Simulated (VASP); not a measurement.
# SiGe (P6_3mc) in VASP: settings compared

The runs below take SiGe through single point, with HSE06, PBE.

All numbers are computed with VASP 6.6.1; they aren't measurements. Logs are shortened: lines on timing, memory, paths and dates and some standing lists are left out, and cuts for length are marked.

### 1 Starting point

It takes space group P6_3mc (No. 186, hexagonal). The conventional cell has a = 3.904 Å, b = 3.904 Å, c = 6.451 Å, α = 90.00°, β = 90.00°, γ = 120.00°. Ge (site symmetry 3m) has 4 Si at 2.40 to 2.41 Å as nearest neighbours. Si (site symmetry 3m) has 4 Ge at 2.40 to 2.41 Å as nearest neighbours.

The cell comes from a database or a generator and needn't be the stable form of this composition.

### 2 Single point, HSE06

Input file POSCAR:

```
SiGe
1.0
    3.9044512986      0.0000000000      0.0000000000
   -1.9522256493      3.3813540124      0.0000000000
    0.0000000000      0.0000000000      6.4507830000
Ge Si
2 2
Direct
    0.3333333333      0.6666666667      0.0003920000
    0.6666666667      0.3333333333      0.5003920000
    0.3333333333      0.6666666667      0.3746070000
    0.6666666667      0.3333333333      0.8746070000
```

Input file INCAR.step1:

```
PREC = Accurate ; ENCUT = 460
EDIFF = 1E-5 ; ISMEAR = 0
SIGMA = 0.01 ; LREAL = False
LASPH = True ; NELM = 100
ALGO = Normal ; ISIF = 2
LWAVE = True ; LCHARG = False
NBANDS = 26 ; NKRED = 1
GGA = PE
```

Input file INCAR.step2:

```
PREC = Accurate ; ENCUT = 460
EDIFF = 1E-6 ; ISMEAR = 0
SIGMA = 0.01 ; LREAL = False
LASPH = True ; NELM = 100
ALGO = Normal ; ISIF = 2
LWAVE = False ; LCHARG = False
GGA = PE ; LHFCALC = True
HFSCREEN = 0.2 ; PRECFOCK = Fast
NBANDS = 26 ; NKRED = 1
ISTART = 1
```

Input file KPOINTS:

```
Automatic mesh
0
Gamma
  3 3 2
```

Potentials or basis: VASP PAW PBE potentials, release 64 (Ge_d, Si).

Run with:

```
cat potpaw_PBE.64/Ge_d/POTCAR potpaw_PBE.64/Si/POTCAR > POTCAR
cp INCAR.step1 INCAR
mpirun -np 1 vasp_std > vasp.out
cp INCAR.step2 INCAR
mpirun -np 1 vasp_std > vasp.out
```

OUTCAR:

```text
PREC = Accurate
   ENCUT = 460
   EDIFF = 1E-6
   ISMEAR = 0
   LREAL = False
   LASPH = True
   NELM = 100
   ISIF = 2
   GGA = PE
   LHFCALC = True
   HFSCREEN = 0.2
   PRECFOCK = Fast
   NKRED = 1
   ISTART = 1

 Found      6 irreducible k-points:

 Following reciprocal coordinates:
            Coordinates               Weight
  0.000000  0.000000  0.000000      1.000000
  0.333333  0.000000  0.000000      6.000000
  0.333333  0.333333  0.000000      2.000000
  0.000000  0.000000  0.500000      1.000000
  0.333333  0.000000  0.500000      6.000000
  0.333333  0.333333  0.500000      2.000000
   k-points           NKPTS =      6   k-points in BZ     NKDIM =     18   number of bands    NBANDS=     26
   number of dos      NEDOS =    301   number of ions     NIONS =      4
   total plane-waves  NPLWV =  37632
   dimension x,y,z NGX =    28 NGY =   28 NGZ =   48
   dimension x,y,z NGXF=    56 NGYF=   56 NGZF=   96
   ions per type =               2   2
   NGX,Y,Z   is equivalent  to a cutoff of  11.92, 11.92, 12.37 a.u.
   NGXF,Y,Z  is equivalent  to a cutoff of  23.84, 23.84, 24.74 a.u.
 SYSTEM =  unknown system
   PREC   = accura    normal or accurate (medium, high low for compatibility)
   ISTART =      1    job   : 0-new  1-cont  2-samecut
   ICHARG =      0    charge: 1-file 2-atom 10-const
   ISPIN  =      1    spin polarized calculation?
   LNONCOLLINEAR =      F non collinear calculations
   LSORBIT =      F    spin-orbit coupling
   LASPH  =      T    aspherical Exc in radial PAW
   ENCUT  =  460.0 eV  33.81 Ry    5.81 a.u.   6.83  6.83 11.28*2*pi/ulx,y,z
   NELM   =    100;   NELMIN=  2; NELMDL=  0     # of ELM steps
   EDIFF  = 0.1E-05   stopping-criterion for ELM
   LREAL  =      F    real-space projection
   EDIFFG = 0.1E-04   stopping-criterion for IOM
   NSW    =      0    number of steps for IOM
   IBRION =     -1    ionic relax: 0-MD 1-quasi-New 2-CG
   NFREE  =      0    steps in history (QN), initial steepest desc. (CG)
   ISIF   =      2    stress and relaxation
   ISYM   =      3    0-nonsym 1-usesym 2-fastsym
   POTIM  = 0.5000    time-step for ionic-motion
   TEBEG  =    0.0;   TEEND  =   0.0 temperature during run
   PSTRESS=    0.0 pullay stress
   NELECT =      36.0000    total number of electrons
   NUPDOWN=      -1.0000    fix difference up-down
   EMIN   =  10.00;   EMAX   =-10.00  energy-range for DOS
   EFERMI =   0.00;   METHOD = LEGACY
   ISMEAR =     0;   SIGMA  =   0.01  broadening in eV -4-tet -1-fermi 0-gaus
   EFERMI_NEDOS =   21; number of points for ismear=-14 and -15
   IALGO  =     38    algorithm
   IMIX   =      1    mixing-type and parameters
     AMIX     =   0.40;   BMIX     =  1.00
     AMIX_MAG =   1.60;   BMIX_MAG =  1.00
  volume/ion in A,a.u.               =      21.29       143.68
  Fermi-wavevector in a.u.,A,eV,Ry     =   1.228631  2.321775 20.538443  1.509533
  Thomas-Fermi vector in A             =   2.363549
   LORBIT       =      0    0 simple, 1 ext, 2 COOP (PROOUT), +10 PAW based schemes
   GGA     = PE    functional components
   LHFCALC =     T    Hartree Fock is set to
   PRECFOCK=fast      Normal, Fast or Accurate (Low or Medium for compatibility)
   ENCUT4O =  -1.0   cutoff for four orbital integrals eV
   NKREDX  =     1    reduce k-point grid by
   NKREDY  =     1    reduce k-point grid by
   NKREDZ  =     1    reduce k-point grid by
   AEXX    =    0.2500 exact exchange contribution
   HFSCREEN=    0.2000 screening length (either q_TF or 0.3 A-1)
   HFSCREENC=   0.2000 screening length for correlation (either q_TF or 0.3 A-1)
   ENCUTFOCK=  -1.0 apply spherical cutoff to Coloumb kernel
   IVDW    =     0    specifies the selected vdW correction
   LEPSILON=     F    determine dielectric tensor
   LRPA    =     F    only Hartree local field effects (RPA)
 non-spin polarized calculation
 Gauss-broadening in eV      SIGMA  =   0.01
  energy-cutoff  :      460.00
  volume of cell :       85.17
 maximum number of plane-waves:      1941
 NGX is ok and might be reduce to    28
  NGX = 16; NGY = 16; NGZ = 28

 number of electron      35.9999974 magnetization

 Free energy of the ion-electron system (eV)
  ---------------------------------------------------
  ext. energy  EPLUGINS =         0.00000000
  ---------------------------------------------------
  free energy    TOTEN  =       -22.55622553 eV

  energy without entropy =      -22.55622553  energy(sigma->0) =      -22.55622553

 E-fermi :   5.3169     XC(G=0):  -8.0167

 val. band max:        5.2568476017   @ k =   0.0000   0.0000   0.0000
 cond. band min:       6.5141958695   @ k =   0.0000   0.0000   0.0000
 fundamental gap:      1.2573482678
 Fermi energy:         5.3168926735

 k-point     1 :       0.0000    0.0000    0.0000
  band No.  band energies     occupation
      1     -22.3420      2.00000
      2     -22.3418      2.00000
      3     -22.3243      2.00000
      4     -22.3243      2.00000
      5     -22.3197      2.00000
      6     -22.3197      2.00000
[... 18 lines left out ...]
     25      10.4912      0.00000
     26      12.7330      0.00000

 k-point     2 :       0.3333    0.0000    0.0000
  band No.  band energies     occupation
      1     -22.3396      2.00000
      2     -22.3380      2.00000
      3     -22.3264      2.00000
      4     -22.3236      2.00000
      5     -22.3214      2.00000
      6     -22.3173      2.00000
[... 18 lines left out ...]
     25      13.0045      0.00000
     26      13.8173      0.00000

 k-point     3 :       0.3333    0.3333    0.0000
  band No.  band energies     occupation
      1     -22.3370      2.00000
      2     -22.3370      2.00000
      3     -22.3254      2.00000
      4     -22.3238      2.00000
      5     -22.3238      2.00000
      6     -22.3173      2.00000
[... 18 lines left out ...]
     25      12.4822      0.00000
     26      12.4822      0.00000

 k-point     4 :       0.0000    0.0000    0.5000
  band No.  band energies     occupation
      1     -22.3419      2.00000
      2     -22.3419      2.00000
      3     -22.3221      2.00000
      4     -22.3221      2.00000
      5     -22.3221      2.00000
      6     -22.3221      2.00000
[... 18 lines left out ...]
     25      12.4698      0.00000
     26      12.4698      0.00000

 k-point     5 :       0.3333    0.0000    0.5000
  band No.  band energies     occupation
      1     -22.3394      2.00000
      2     -22.3394      2.00000
      3     -22.3234      2.00000
      4     -22.3234      2.00000
      5     -22.3204      2.00000
      6     -22.3204      2.00000
[... 18 lines left out ...]
     25      13.6163      0.00000
     26      13.6163      0.00000

 k-point     6 :       0.3333    0.3333    0.5000
  band No.  band energies     occupation
      1     -22.3378      2.00000
      2     -22.3378      2.00000
      3     -22.3228      2.00000
      4     -22.3228      2.00000
      5     -22.3211      2.00000
      6     -22.3211      2.00000
[... 18 lines left out ...]
     25      13.0035      0.00000
     26      13.0037      0.00000

------------------------ aborting loop because EDIFF is reached ----------------------------------------

  FORCE on cell =-STRESS in cart. coord.  units (eV):
  Direction    XX          YY          ZZ          XY          YZ          ZX
  --------------------------------------------------------------------------------------
  -------------------------------------------------------------------------------------
  Total        0.9360590      0.9360590     -0.6927321      0.0000000      0.0000000      0.0000000
  in kB       17.6096508     17.6096508    -13.0320524      0.0000000      0.0000000      0.0000000
  external PRESSURE =       7.3957497 kB  Pullay stress =       0.0000000 kB

 VOLUME and BASIS-vectors are now :
 -----------------------------------------------------------------------------
  energy-cutoff  :      460.00
  volume of cell :       85.17
      direct lattice vectors                 reciprocal lattice vectors
     3.904451299  0.000000000  0.000000000     0.256117934  0.147869758  0.000000000
    -1.952225649  3.381354012  0.000000000     0.000000000  0.295739516  0.000000000
     0.000000000  0.000000000  6.450783000     0.000000000  0.000000000  0.155019941

 POSITION                                       TOTAL-FORCE (eV/Angst)
 -----------------------------------------------------------------------------------
     -0.00000      2.25424      0.00253         0.000000     -0.000000     -0.060159
      1.95223      1.12712      3.22792        -0.000000      0.000000     -0.060159
     -0.00000      2.25424      2.41651         0.000000     -0.000000      0.060159
      1.95223      1.12712      5.64190         0.000000      0.000000      0.060159
 -----------------------------------------------------------------------------------
    total drift:                               -0.000009     -0.000000      0.000587

  FREE ENERGIE OF THE ION-ELECTRON SYSTEM (eV)
  ---------------------------------------------------
  free  energy   TOTEN  =       -22.5562255257 eV

  energy  without entropy=      -22.5562255257  energy(sigma->0) =      -22.55622553
```

It took 3 min on 1 thread of Intel Xeon Platinum 8488C (Sapphire Rapids), shared host; peak memory 0.29 GiB.

These settings aren't checked as converged: the numbers below hold their error.

Results:

```
Free energy            : -22.5562 eV
Pressure               : 0.7 GPa
Largest force          : 0.060 eV/Å
Band gap on the k mesh : 1.26 eV, direct
```

Caveat: the k mesh is coarse (spacing up to 0.62 Å⁻¹), so the values aren't converged, least of all with exact exchange; the PAW data sets were made with another functional, which shifts forces and pressure a little; an odd mesh through Γ misses points on the zone boundary, where band edges often lie.

### 3 Single point, PBE

Input file INCAR:

```
SYSTEM = SiGe
PREC = Accurate
ENCUT = 450
EDIFF = 1E-6
ISMEAR = 0
SIGMA = 0.02
LREAL = .False.
LASPH = .True.
NELM = 60
ALGO = Normal
ISIF = 2
LWAVE = .False.
LCHARG = .False.
GGA = PE
```

Input file KPOINTS:

```
Automatic mesh
0
Gamma
  3 3 2
  0 0 0
```

POSCAR is that of step 2.

Potentials or basis: VASP PAW PBE potentials, release 64 (Ge_d_GW, Si_GW).

Run with:

```
cat potpaw_PBE.64/Ge_d_GW/POTCAR potpaw_PBE.64/Si_GW/POTCAR > POTCAR
mpirun -np 1 vasp_std > vasp.out
```

OUTCAR:

```text
SYSTEM = SiGe
   PREC = Accurate
   ENCUT = 450
   EDIFF = 1E-6
   ISMEAR = 0
   LREAL = .False.
   LASPH = .True.
   NELM = 60
   ISIF = 2
   GGA = PE

 ion  position               nearest neighbor table
   1  0.333  0.667  0.000-   4 2.40   4 2.40   4 2.40   3 2.41
   2  0.667  0.333  0.500-   3 2.40   3 2.40   3 2.40   4 2.41
   3  0.333  0.667  0.375-   2 2.40   2 2.40   2 2.40   1 2.41
   4  0.667  0.333  0.875-   1 2.40   1 2.40   1 2.40   2 2.41

  LATTYP: Found a hexagonal cell.
 ALAT       =     3.9044512986
 C/A-ratio  =     1.6521612146
[... 330 lines left out ...]
  Direction    XX          YY          ZZ          XY          YZ          ZX
  --------------------------------------------------------------------------------------
  -------------------------------------------------------------------------------------
  Total        2.1484628      2.1484628      0.4013031      0.0000000      0.0000000      0.0000000
  in kB       40.4180487     40.4180487      7.5495311      0.0000000      0.0000000      0.0000000
  external PRESSURE =      29.4618762 kB  Pullay stress =       0.0000000 kB

 VOLUME and BASIS-vectors are now :
 -----------------------------------------------------------------------------
  energy-cutoff  :      450.00
  volume of cell :       85.17
      direct lattice vectors                 reciprocal lattice vectors
     3.904451299  0.000000000  0.000000000     0.256117934  0.147869758  0.000000000
    -1.952225649  3.381354012  0.000000000     0.000000000  0.295739516  0.000000000
     0.000000000  0.000000000  6.450783000     0.000000000  0.000000000  0.155019941

 POSITION                                       TOTAL-FORCE (eV/Angst)
 -----------------------------------------------------------------------------------
     -0.00000      2.25424      0.00253        -0.000000      0.000000     -0.028577
      1.95223      1.12712      3.22792         0.000000     -0.000000     -0.028577
     -0.00000      2.25424      2.41651         0.000000      0.000000      0.028577
      1.95223      1.12712      5.64190        -0.000000      0.000000      0.028577
 -----------------------------------------------------------------------------------
    total drift:                                0.000000      0.000000      0.000256

  FREE ENERGIE OF THE ION-ELECTRON SYSTEM (eV)
  ---------------------------------------------------
  free  energy   TOTEN  =       -19.0068168031 eV

  energy  without entropy=      -19.0068168031  energy(sigma->0) =      -19.00681680
```

It took 8.9 s on 1 thread of Intel Xeon Platinum 8488C (Sapphire Rapids), shared host; peak memory 0.18 GiB.

Results:

```
Free energy            : -19.0068 eV
Pressure               : 2.9 GPa
Largest force          : 0.029 eV/Å
Band gap on the k mesh : 0.44 eV, direct
```

Forces on the atoms (eV/Å):
```
Ge   0.000  0.000 -0.029
Ge   0.000  0.000 -0.029
Si   0.000  0.000  0.029
Si   0.000  0.000  0.029
```

Caveat: the k mesh is coarse (spacing up to 0.62 Å⁻¹), so the values aren't converged; the cutoff is under 1.25 times the usual one of these potentials, so pressure, stress and relaxed cells hold a basis-set (Pulay) error; an odd mesh through Γ misses points on the zone boundary, where band edges often lie.

### 4 Single point, HSE06

POSCAR is that of step 3.

Input file INCAR.step1:

```
SYSTEM = SiGe
PREC = Accurate ; ENCUT = 280
EDIFF = 1E-5 ; ISMEAR = 0
SIGMA = 0.01 ; LREAL = .FALSE.
LASPH = .TRUE. ; NELM = 100
ALGO = Normal ; ISIF = 2
LWAVE = .TRUE. ; LCHARG = .FALSE.
NKRED = 1 ; NBANDS = 26
GGA = PE
```

Input file INCAR.step2:

```
SYSTEM = SiGe
PREC = Accurate ; ENCUT = 280
EDIFF = 1E-6 ; ISMEAR = 0
SIGMA = 0.01 ; LREAL = .FALSE.
LASPH = .TRUE. ; NELM = 100
ALGO = Normal ; ISIF = 2
LWAVE = .FALSE. ; LCHARG = .FALSE.
GGA = PE ; LHFCALC = .TRUE.
HFSCREEN = 0.2 ; PRECFOCK = Fast
NKRED = 1 ; NBANDS = 26
ISTART = 1
```

Input file KPOINTS:

```
regular mesh
0
G
  4 4 2
  0 0 0
```

Potentials or basis: VASP PAW PBE potentials, release 64 (Ge_d, Si).

Run with:

```
cat potpaw_PBE.64/Ge_d/POTCAR potpaw_PBE.64/Si/POTCAR > POTCAR
cp INCAR.step1 INCAR
mpirun -np 1 vasp_std > vasp.out
cp INCAR.step2 INCAR
mpirun -np 1 vasp_std > vasp.out
```

Run time: 3.8 min. Hardware: 1 thread of Intel Xeon Platinum 8488C (Sapphire Rapids), shared host; peak memory 0.24 GiB.

The run converged, but a check on its numbers failed (symmetry, net force, bounds or a known fault of this set-up), so they aren't taken as properties of the crystal.

Caveat: the k mesh is coarse (spacing up to 0.49 Å⁻¹), so the values aren't converged, least of all with exact exchange; the cutoff lies under the usual one of these potentials, so the numbers hold a large basis-set error; the PAW data sets were made with another functional, which shifts forces and pressure a little.
